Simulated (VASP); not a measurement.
# G0W0 gap of CdS (Hawleyite) against strain, part 3 of 4

How does the quasiparticle gap of CdS (Hawleyite) follow strain, and does the starting functional get the slope right? The cell is of the zinc-blende type, one of the forms listed for this formula. The start is a cell from a database of measured crystal structures.

VASP 6.6.1, plane waves and PAW; the level of theory is named at each step.

So far, quasiparticle gap on the mesh (eV): step 4 (G0W0) 2.00. Also gap on the k-mesh (eV): step 3 (empty bands) 1.14; step 5 (ground state of a strained cell, scale 0.94) 1.26.

## 7. G0W0, scale 0.94

This step: G0W0 on PBE; plane waves and PAW (Cd_GW, S_GW) (VASP 6.6.1).

G0W0 on the strained cell, with unchanged settings.

Input file INCAR:

```
SYSTEM = CdS
PREC = Accurate
ENCUT = 300
ISMEAR = 0
SIGMA = 0.01
LREAL = .FALSE.
GGA = PE
NBANDS = 208
ALGO = EVGW0
NELMGW = 1
ENCUTGW = 150
NOMEGA = 48
PRECFOCK = Fast
NBANDSGW = 24
LWAVE = .FALSE.
LCHARG = .FALSE.
```

Input file POSCAR:

```
CdS
1.0
    0.0000000000      2.8569628861      2.8569628861
    2.8569628861      0.0000000000      2.8569628861
    2.8569628861      2.8569628861      0.0000000000
Cd S
1 1
Direct
    0.0000000000      0.0000000000      0.0000000000
    0.7500000000      0.7500000000      0.7500000000
```

Input file KPOINTS:

```
Automatic mesh
0
Gamma
6 6 6
0 0 0
```

The projector-augmented-wave data sets are Cd_GW and S_GW (PBE family, release 64).

The run is started by

```
$ mpirun -np 8 vasp_std
```

The log of the run:

```text
[banner, memory and clock lines left out]
running    8 mpi-ranks, on    1 nodes
[...]
[... a notice as in an earlier step ...]

 [... a notice as in an earlier step ...]

 LDA part: xc-table for (Slater+PW92), standard interpolation
 found WAVECAR, reading the header
 POSCAR, INCAR and KPOINTS ok, starting setup
[...]
reading WAVECAR
 the WAVECAR file was read successfully
 initial charge from wavefunction
 available memory per node:     35.89 GB, setting MAXMEM to     36747

 The Fermi energy was updated, please check that it is located mid-gap
 values below the HOMO (VB) or above the LUMO (CB) will cause erroneous energies
 E-fermi :   3.9299

 calculate exact exchange contribution
 the WAVEDER file was read successfully
energies w=
    0.000    0.000    0.547    0.000    1.091    0.000    1.632    0.000
    2.165    0.000    2.692    0.000    3.209    0.000    3.718    0.000
    4.216    0.000    4.706    0.000    5.187    0.000    5.660    0.000
[...]
total number of BLAS operations       6195.80 Gflops
NQ=  12   -0.3333    0.3333    0.0000,
|.........|.........|.........|.........|.........|.........|.........|.........
 performed      22935000 updates of chi_q(r,r)
 total number of BLAS operations       6791.27 Gflops
NQ=  13    0.5000    0.5000    0.0000,
|.........|.........|.........|.........|.........|.........|.........|.........
 performed      24167000 updates of chi_q(r,r)
 total number of BLAS operations       7147.35 Gflops
NQ=  14    0.5000    0.3333    0.1667,
|.........|.........|.........|.........|.........|.........|.........|.........
 performed      26937000 updates of chi_q(r,r)
 total number of BLAS operations       8033.92 Gflops
NQ=  15   -0.3333    0.3333    0.1667,
|.........|.........|.........|.........|.........|.........|.........|.........
 performed      29547000 updates of chi_q(r,r)
 total number of BLAS operations       8836.28 Gflops
NQ=  16   -0.3333    0.5000    0.1667,
|.........|.........|.........|.........|.........|.........|.........|.........
 performed      31708000 updates of chi_q(r,r)
 total number of BLAS operations       9541.86 Gflops
 resolving degeneracies of screened two electron integrals

 calculate QP shifts <psi_nk| G(iteration)W_0 |psi_nk>: iteration 1
 entering main loop
```

Elapsed: 1.8 min, on 8 MPI ranks of Intel Xeon 6975P-C (Granite Rapids), shared host; peak memory 2.3 GiB.

OUTCAR, selected parts (step 7):

```text
 QP shifts <psi_nk| G(iteration)W_0 |psi_nk>: iteration 1
 for sc-GW calculations column KS-energies equals QP-energies in previous step
 and V_xc(KS)=  KS-energies - (<T + V_ion + V_H > + <T+V_H+V_ion>^1  + <V_x>^1)
 k-point   1 :       0.0000    0.0000    0.0000
  band No.  KS-energies  QP-energies   sigma(KS)   V_xc(KS)     V^pw_x(r,r')   Z            occupation Imag(sigma)
    ...
      6      -4.0919      -6.1048     -18.2864     -15.5060     -23.1791       0.7240       2.0000       0.2276
      7       3.2978       2.4737     -15.1090     -14.0201     -16.8204       0.7569       2.0000       0.0721
      8       3.2978       2.4737     -15.1090     -14.0201     -16.8204       0.7569       2.0000       0.0721
      9       3.2978       2.4737     -15.1090     -14.0201     -16.8204       0.7569       2.0000       0.0721
     10       4.5619       4.6471      -9.8695      -9.9763      -6.1486       0.7974       0.0000      -0.0506
     11       9.8024      10.1839      -9.5499     -10.0372      -5.1526       0.7828       0.0000      -0.0672
     12       9.8024      10.1839      -9.5499     -10.0372      -5.1526       0.7828       0.0000      -0.0672
     13       9.8024      10.1839      -9.5499     -10.0372      -5.1526       0.7828       0.0000      -0.0672
    ...

[... 2 parts as in an earlier step ...]

[... 1 further part left out ...]
[key lines of the parts left out:]
E-fermi :   3.9299
```

The gap is now 2.173 eV, +173 meV against the unstrained cell. Spin-orbit coupling is left out.

## 8. Ground state of a strained cell, scale 0.97

This step: PBE; plane waves and PAW (Cd_GW, S_GW) (VASP 6.6.1).

The volume is scaled by 0.97, at the same cutoff, mesh and band count, and the chain is run again.

Input file INCAR:

```
SYSTEM = CdS
PREC = Accurate
ENCUT = 300
EDIFF = 1E-08
NELM = 100
ISMEAR = 0
SIGMA = 0.01
LREAL = .FALSE.
ALGO = Normal
GGA = PE
NBANDS = 15
LORBIT = 11
LWAVE = .TRUE.
LCHARG = .FALSE.
KPAR = 8
```

Input file POSCAR:

```
CdS
1.0
    0.0000000000      2.8870383898      2.8870383898
    2.8870383898      0.0000000000      2.8870383898
    2.8870383898      2.8870383898      0.0000000000
Cd S
1 1
Direct
    0.0000000000      0.0000000000      0.0000000000
    0.7500000000      0.7500000000      0.7500000000
```

KPOINTS is that of step 7.

The run is started by

```
$ mpirun -np 8 vasp_std
```

The log of the run:

```text
[... set-up lines as in an earlier step ...]
 entering main loop
       N       E                     dE             d eps       ncg     rms          rms(c)
DAV:   1     0.603517453496E+02    0.60352E+02   -0.71869E+03   592   0.752E+02
DAV:   2    -0.386683448798E+01   -0.64219E+02   -0.62261E+02   699   0.218E+02
DAV:   3    -0.659798281952E+01   -0.27311E+01   -0.27228E+01   691   0.438E+01
DAV:   4    -0.667235486721E+01   -0.74372E-01   -0.74358E-01   780   0.597E+00
[...]
DAV:  14    -0.612020176501E+01   -0.18867E-06   -0.79374E-06   606   0.180E-02    0.126E-02
DAV:  15    -0.612020146041E+01    0.30460E-06   -0.73958E-07   772   0.755E-03    0.524E-03
DAV:  16    -0.612020145253E+01    0.78830E-08   -0.18566E-08   691   0.983E-04
   1 F= -.61202015E+01 E0= -.61202015E+01  d E =-.103876E-50
 writing wavefunctions
```

Elapsed: 1.6 s, on 8 MPI ranks; peak memory 1.1 GiB.

Parts of OUTCAR (step 8):

```text
  Total        1.4080933      1.4080933      1.4080933     -0.0000000     -0.0000000      0.0000000
  in kB       46.8764098     46.8764098     46.8764098     -0.0000000     -0.0000000      0.0000000
  external PRESSURE =      46.8764098 kB  Pullay stress =       0.0000000 kB

 POSITION                                       TOTAL-FORCE (eV/Angst)
 -----------------------------------------------------------------------------------
      0.00000      0.00000      0.00000         0.000000      0.000000      0.000000
      4.33056      4.33056      4.33056        -0.000000     -0.000000     -0.000000
 -----------------------------------------------------------------------------------
    total drift:                               -0.000002     -0.000002     -0.000002

  FREE ENERGIE OF THE ION-ELECTRON SYSTEM (eV)
  ---------------------------------------------------
  free  energy   TOTEN  =        -6.1202014525 eV

  energy  without entropy=       -6.1202014525  energy(sigma->0) =       -6.12020145

[... 1 part as in an earlier step ...]

[... 2 further parts left out ...]
[key lines of the parts left out:]
E-fermi :   3.0702
```

The run ends at a pressure of 4.69 GPa.

## 9. Empty bands, scale 0.97

The empty bands are made again, for the run that follows.

Input file INCAR:

```
SYSTEM = CdS
PREC = Accurate
ENCUT = 300
ISMEAR = 0
SIGMA = 0.01
LREAL = .FALSE.
GGA = PE
NBANDS = 208
ALGO = Exact
NELM = 1
LWAVE = .TRUE.
LCHARG = .FALSE.
LOPTICS = .TRUE.
NEDOS = 1000
CSHIFT = 0.1
```

POSCAR is that of step 8.

KPOINTS is that of step 8.

The run is started by

```
$ mpirun -np 8 vasp_std
```

The log of the run:

```text
[... set-up lines as in an earlier step ...]
 entering main loop
       N       E                     dE             d eps       ncg     rms          rms(c)
DIA:   1    -0.612020119045E+01   -0.61202E+01    0.00000E+00     0   0.000E+00
   1 F= -.61202012E+01 E0= -.61202012E+01  d E =-.350452E-95
 writing wavefunctions
 optical routines
 imaginary and real dielectric function
 recalculating local potential from charge density
 direction            1
 direction            2
 direction            3
```

Wall time 2.2 s (8 MPI ranks); peak memory 1 GiB.

From OUTCAR (step 9):

```text
  Total        1.4157106      1.4157106      1.4157106      0.0000000      0.0000000     -0.0000000
  in kB       47.1299964     47.1299964     47.1299964      0.0000000      0.0000000     -0.0000000
  external PRESSURE =      47.1299964 kB  Pullay stress =       0.0000000 kB

  FREE ENERGIE OF THE ION-ELECTRON SYSTEM (eV)
  ---------------------------------------------------
  free  energy   TOTEN  =        -6.1202011904 eV

  energy  without entropy=       -6.1202011904  energy(sigma->0) =       -6.12020119

[... 3 parts as in an earlier step ...]

[... 1 further part left out ...]
[key lines of the parts left out:]
E-fermi :   3.1107
```

## 10. G0W0, scale 0.97

This step: G0W0 on PBE; plane waves and PAW (Cd_GW, S_GW) (VASP 6.6.1).

Input file INCAR:

```
SYSTEM = CdS
PREC = Accurate
ENCUT = 300
ISMEAR = 0
SIGMA = 0.01
LREAL = .FALSE.
GGA = PE
NBANDS = 208
ALGO = EVGW0
NELMGW = 1
ENCUTGW = 150
NOMEGA = 48
PRECFOCK = Fast
NBANDSGW = 24
LWAVE = .FALSE.
LCHARG = .FALSE.
```

POSCAR is that of step 9.

KPOINTS is that of step 9.

The run is started by

```
$ mpirun -np 8 vasp_std
```

The log of the run:

```text
[banner, memory and clock lines left out]
running    8 mpi-ranks, on    1 nodes
[...]
[... a notice as in an earlier step ...]

 [... a notice as in an earlier step ...]

 LDA part: xc-table for (Slater+PW92), standard interpolation
 found WAVECAR, reading the header
 POSCAR, INCAR and KPOINTS ok, starting setup
[...]
reading WAVECAR
 the WAVECAR file was read successfully
 initial charge from wavefunction
 available memory per node:     36.14 GB, setting MAXMEM to     37010

 The Fermi energy was updated, please check that it is located mid-gap
 values below the HOMO (VB) or above the LUMO (CB) will cause erroneous energies
 E-fermi :   3.5655

 calculate exact exchange contribution
 the WAVEDER file was read successfully
energies w=
    0.000    0.000    0.507    0.000    1.012    0.000    1.512    0.000
    2.007    0.000    2.495    0.000    2.975    0.000    3.446    0.000
    3.908    0.000    4.362    0.000    4.808    0.000    5.246    0.000
[...]
total number of BLAS operations       6650.36 Gflops
NQ=  12   -0.3333    0.3333    0.0000,
|.........|.........|.........|.........|.........|.........|.........|.........
 performed      22935000 updates of chi_q(r,r)
 total number of BLAS operations       7423.93 Gflops
NQ=  13    0.5000    0.5000    0.0000,
|.........|.........|.........|.........|.........|.........|.........|.........
 performed      24167000 updates of chi_q(r,r)
 total number of BLAS operations       7842.51 Gflops
NQ=  14    0.5000    0.3333    0.1667,
|.........|.........|.........|.........|.........|.........|.........|.........
 performed      26937000 updates of chi_q(r,r)
 total number of BLAS operations       8729.08 Gflops
NQ=  15   -0.3333    0.3333    0.1667,
|.........|.........|.........|.........|.........|.........|.........|.........
 performed      29547000 updates of chi_q(r,r)
 total number of BLAS operations       9581.32 Gflops
NQ=  16   -0.3333    0.5000    0.1667,
|.........|.........|.........|.........|.........|.........|.........|.........
 performed      31708000 updates of chi_q(r,r)
 total number of BLAS operations      10300.94 Gflops
 resolving degeneracies of screened two electron integrals

 calculate QP shifts <psi_nk| G(iteration)W_0 |psi_nk>: iteration 1
 entering main loop
```

The job ended after 1.8 min (8 MPI ranks; peak memory 2.4 GiB; 14 min of CPU time).

From OUTCAR (step 10):

```text
 QP shifts <psi_nk| G(iteration)W_0 |psi_nk>: iteration 1
 for sc-GW calculations column KS-energies equals QP-energies in previous step
 and V_xc(KS)=  KS-energies - (<T + V_ion + V_H > + <T+V_H+V_ion>^1  + <V_x>^1)
 k-point   1 :       0.0000    0.0000    0.0000
  band No.  KS-energies  QP-energies   sigma(KS)   V_xc(KS)     V^pw_x(r,r')   Z            occupation Imag(sigma)
    ...
      6      -4.3368      -6.3309     -18.2745     -15.5032     -23.1783       0.7196       2.0000       0.2359
      7       2.9657       2.1535     -14.9998     -13.9232     -16.7175       0.7543       2.0000       0.0728
      8       2.9657       2.1535     -14.9998     -13.9232     -16.7175       0.7543       2.0000       0.0728
      9       2.9657       2.1535     -14.9998     -13.9232     -16.7175       0.7543       2.0000       0.0728
     10       4.1653       4.2410      -9.8152      -9.9105      -6.1416       0.7941       0.0000      -0.0558
     11       9.4883       9.8601      -9.4359      -9.9134      -5.0512       0.7784       0.0000      -0.0744
     12       9.4883       9.8601      -9.4359      -9.9134      -5.0512       0.7784       0.0000      -0.0744
     13       9.4883       9.8601      -9.4359      -9.9134      -5.0512       0.7784       0.0000      -0.0744
    ...

[... 2 parts as in an earlier step ...]

[... 1 further part left out ...]
[key lines of the parts left out:]
E-fermi :   3.5655
```

The gap is now 2.087 eV, +87 meV against the unstrained cell. Spin-orbit coupling is left out.

## 11. Ground state of a strained cell, scale 1.03

This step: PBE; plane waves and PAW (Cd_GW, S_GW) (VASP 6.6.1).

The volume is scaled by 1.03, at the same cutoff, mesh and band count, and the chain is run again.

Input file INCAR:

```
SYSTEM = CdS
PREC = Accurate
ENCUT = 300
EDIFF = 1E-08
NELM = 100
ISMEAR = 0
SIGMA = 0.01
LREAL = .FALSE.
ALGO = Normal
GGA = PE
NBANDS = 15
LORBIT = 11
LWAVE = .TRUE.
LCHARG = .FALSE.
KPAR = 8
```

Input file POSCAR:

```
CdS
1.0
    0.0000000000      2.9453781157      2.9453781157
    2.9453781157      0.0000000000      2.9453781157
    2.9453781157      2.9453781157      0.0000000000
Cd S
1 1
Direct
    0.0000000000      0.0000000000      0.0000000000
    0.7500000000      0.7500000000      0.7500000000
```

KPOINTS is that of step 10.

The run is started by

```
$ mpirun -np 8 vasp_std
```

The log of the run:

```text
[... set-up lines as in an earlier step ...]
 entering main loop
       N       E                     dE             d eps       ncg     rms          rms(c)
DAV:   1     0.637705629964E+02    0.63771E+02   -0.73095E+03   568   0.750E+02
DAV:   2    -0.337746092671E+01   -0.67148E+02   -0.64451E+02   684   0.224E+02
DAV:   3    -0.666662960128E+01   -0.32892E+01   -0.32788E+01   744   0.474E+01
DAV:   4    -0.673130477521E+01   -0.64675E-01   -0.64662E-01   732   0.551E+00
[...]
DAV:  15    -0.617498620876E+01    0.14333E-06   -0.34696E-07   755   0.500E-03    0.110E-03
DAV:  16    -0.617498610774E+01    0.10102E-06   -0.71782E-08   641   0.185E-03    0.708E-04
DAV:  17    -0.617498610506E+01    0.26780E-08   -0.51694E-09   443   0.775E-04
   1 F= -.61749861E+01 E0= -.61749861E+01  d E =-.125081E-13
 writing wavefunctions
```

Run time: 1.6 s. Hardware: 8 MPI ranks; peak memory 1.1 GiB.

Parts of OUTCAR (step 11):

```text
  Total        0.2369363      0.2369363      0.2369363      0.0000000      0.0000000      0.0000000
  in kB        7.4282943      7.4282943      7.4282943      0.0000000      0.0000000      0.0000000
  external PRESSURE =       7.4282943 kB  Pullay stress =       0.0000000 kB

 POSITION                                       TOTAL-FORCE (eV/Angst)
 -----------------------------------------------------------------------------------
      0.00000      0.00000      0.00000        -0.000000     -0.000000     -0.000000
      4.41807      4.41807      4.41807         0.000000      0.000000      0.000000
 -----------------------------------------------------------------------------------
    total drift:                               -0.000002     -0.000002     -0.000001

  FREE ENERGIE OF THE ION-ELECTRON SYSTEM (eV)
  ---------------------------------------------------
  free  energy   TOTEN  =        -6.1749861051 eV

  energy  without entropy=       -6.1749861051  energy(sigma->0) =       -6.17498611

[... 1 part as in an earlier step ...]

[... 2 further parts left out ...]
[key lines of the parts left out:]
E-fermi :   2.4161
```

The run ends at a pressure of 0.74 GPa.

## 12. Empty bands, scale 1.03

The empty bands are made again, for the run that follows.

Input file INCAR:

```
SYSTEM = CdS
PREC = Accurate
ENCUT = 300
ISMEAR = 0
SIGMA = 0.01
LREAL = .FALSE.
GGA = PE
NBANDS = 208
ALGO = Exact
NELM = 1
LWAVE = .TRUE.
LCHARG = .FALSE.
LOPTICS = .TRUE.
NEDOS = 1000
CSHIFT = 0.1
```

POSCAR is that of step 11.

KPOINTS is that of step 11.

The run is started by

```
$ mpirun -np 8 vasp_std
```

The log of the run:

```text
[... set-up lines as in an earlier step ...]
 entering main loop
       N       E                     dE             d eps       ncg     rms          rms(c)
DIA:   1    -0.617498612633E+01   -0.61750E+01    0.00000E+00     0   0.000E+00
   1 F= -.61749861E+01 E0= -.61749861E+01  d E =-.447861E-17
 writing wavefunctions
 optical routines
 imaginary and real dielectric function
 recalculating local potential from charge density
 direction            1
 direction            2
 direction            3
```

Run time: 2.4 s. Hardware: 8 MPI ranks; peak memory 1 GiB; 15 s of CPU time.

OUTCAR, selected parts (step 12):

```text
  Total        0.2367940      0.2367940      0.2367940      0.0000000     -0.0000000     -0.0000000
  in kB        7.4238323      7.4238323      7.4238323      0.0000000     -0.0000000     -0.0000000
  external PRESSURE =       7.4238323 kB  Pullay stress =       0.0000000 kB

 POSITION                                       TOTAL-FORCE (eV/Angst)
 -----------------------------------------------------------------------------------
      0.00000      0.00000      0.00000         0.000000     -0.000000      0.000000
      4.41807      4.41807      4.41807        -0.000000      0.000000     -0.000000
 -----------------------------------------------------------------------------------
    total drift:                               -0.000002     -0.000002     -0.000001

  FREE ENERGIE OF THE ION-ELECTRON SYSTEM (eV)
  ---------------------------------------------------
  free  energy   TOTEN  =        -6.1749861263 eV

  energy  without entropy=       -6.1749861263  energy(sigma->0) =       -6.17498613

[... 2 parts as in an earlier step ...]

[... 1 further part left out ...]
[key lines of the parts left out:]
E-fermi :   2.4238
```

(Part 3 of 4 ends here.)

[Lines on the potential files, build, host, timing and source positions are cut from VASP's logs without a mark.]

[Logs are printed without paths, hosts, clocks, repeated set-up lines and the standing remarks that a program may print on its own settings, such as how far it seeks lower states.]

[Hosts, paths, dates, database ids (printed as entryN), source tags and the programs' standing remarks are cut or masked in the printed files.]

[Pressures printed for these runs are not shown converged in the cutoff: they can be off by several GPa and have the wrong sign.]

[In band tables of VASP the shares of atoms and orbitals are scaled to a sum of 1 inside the atoms' spheres.]
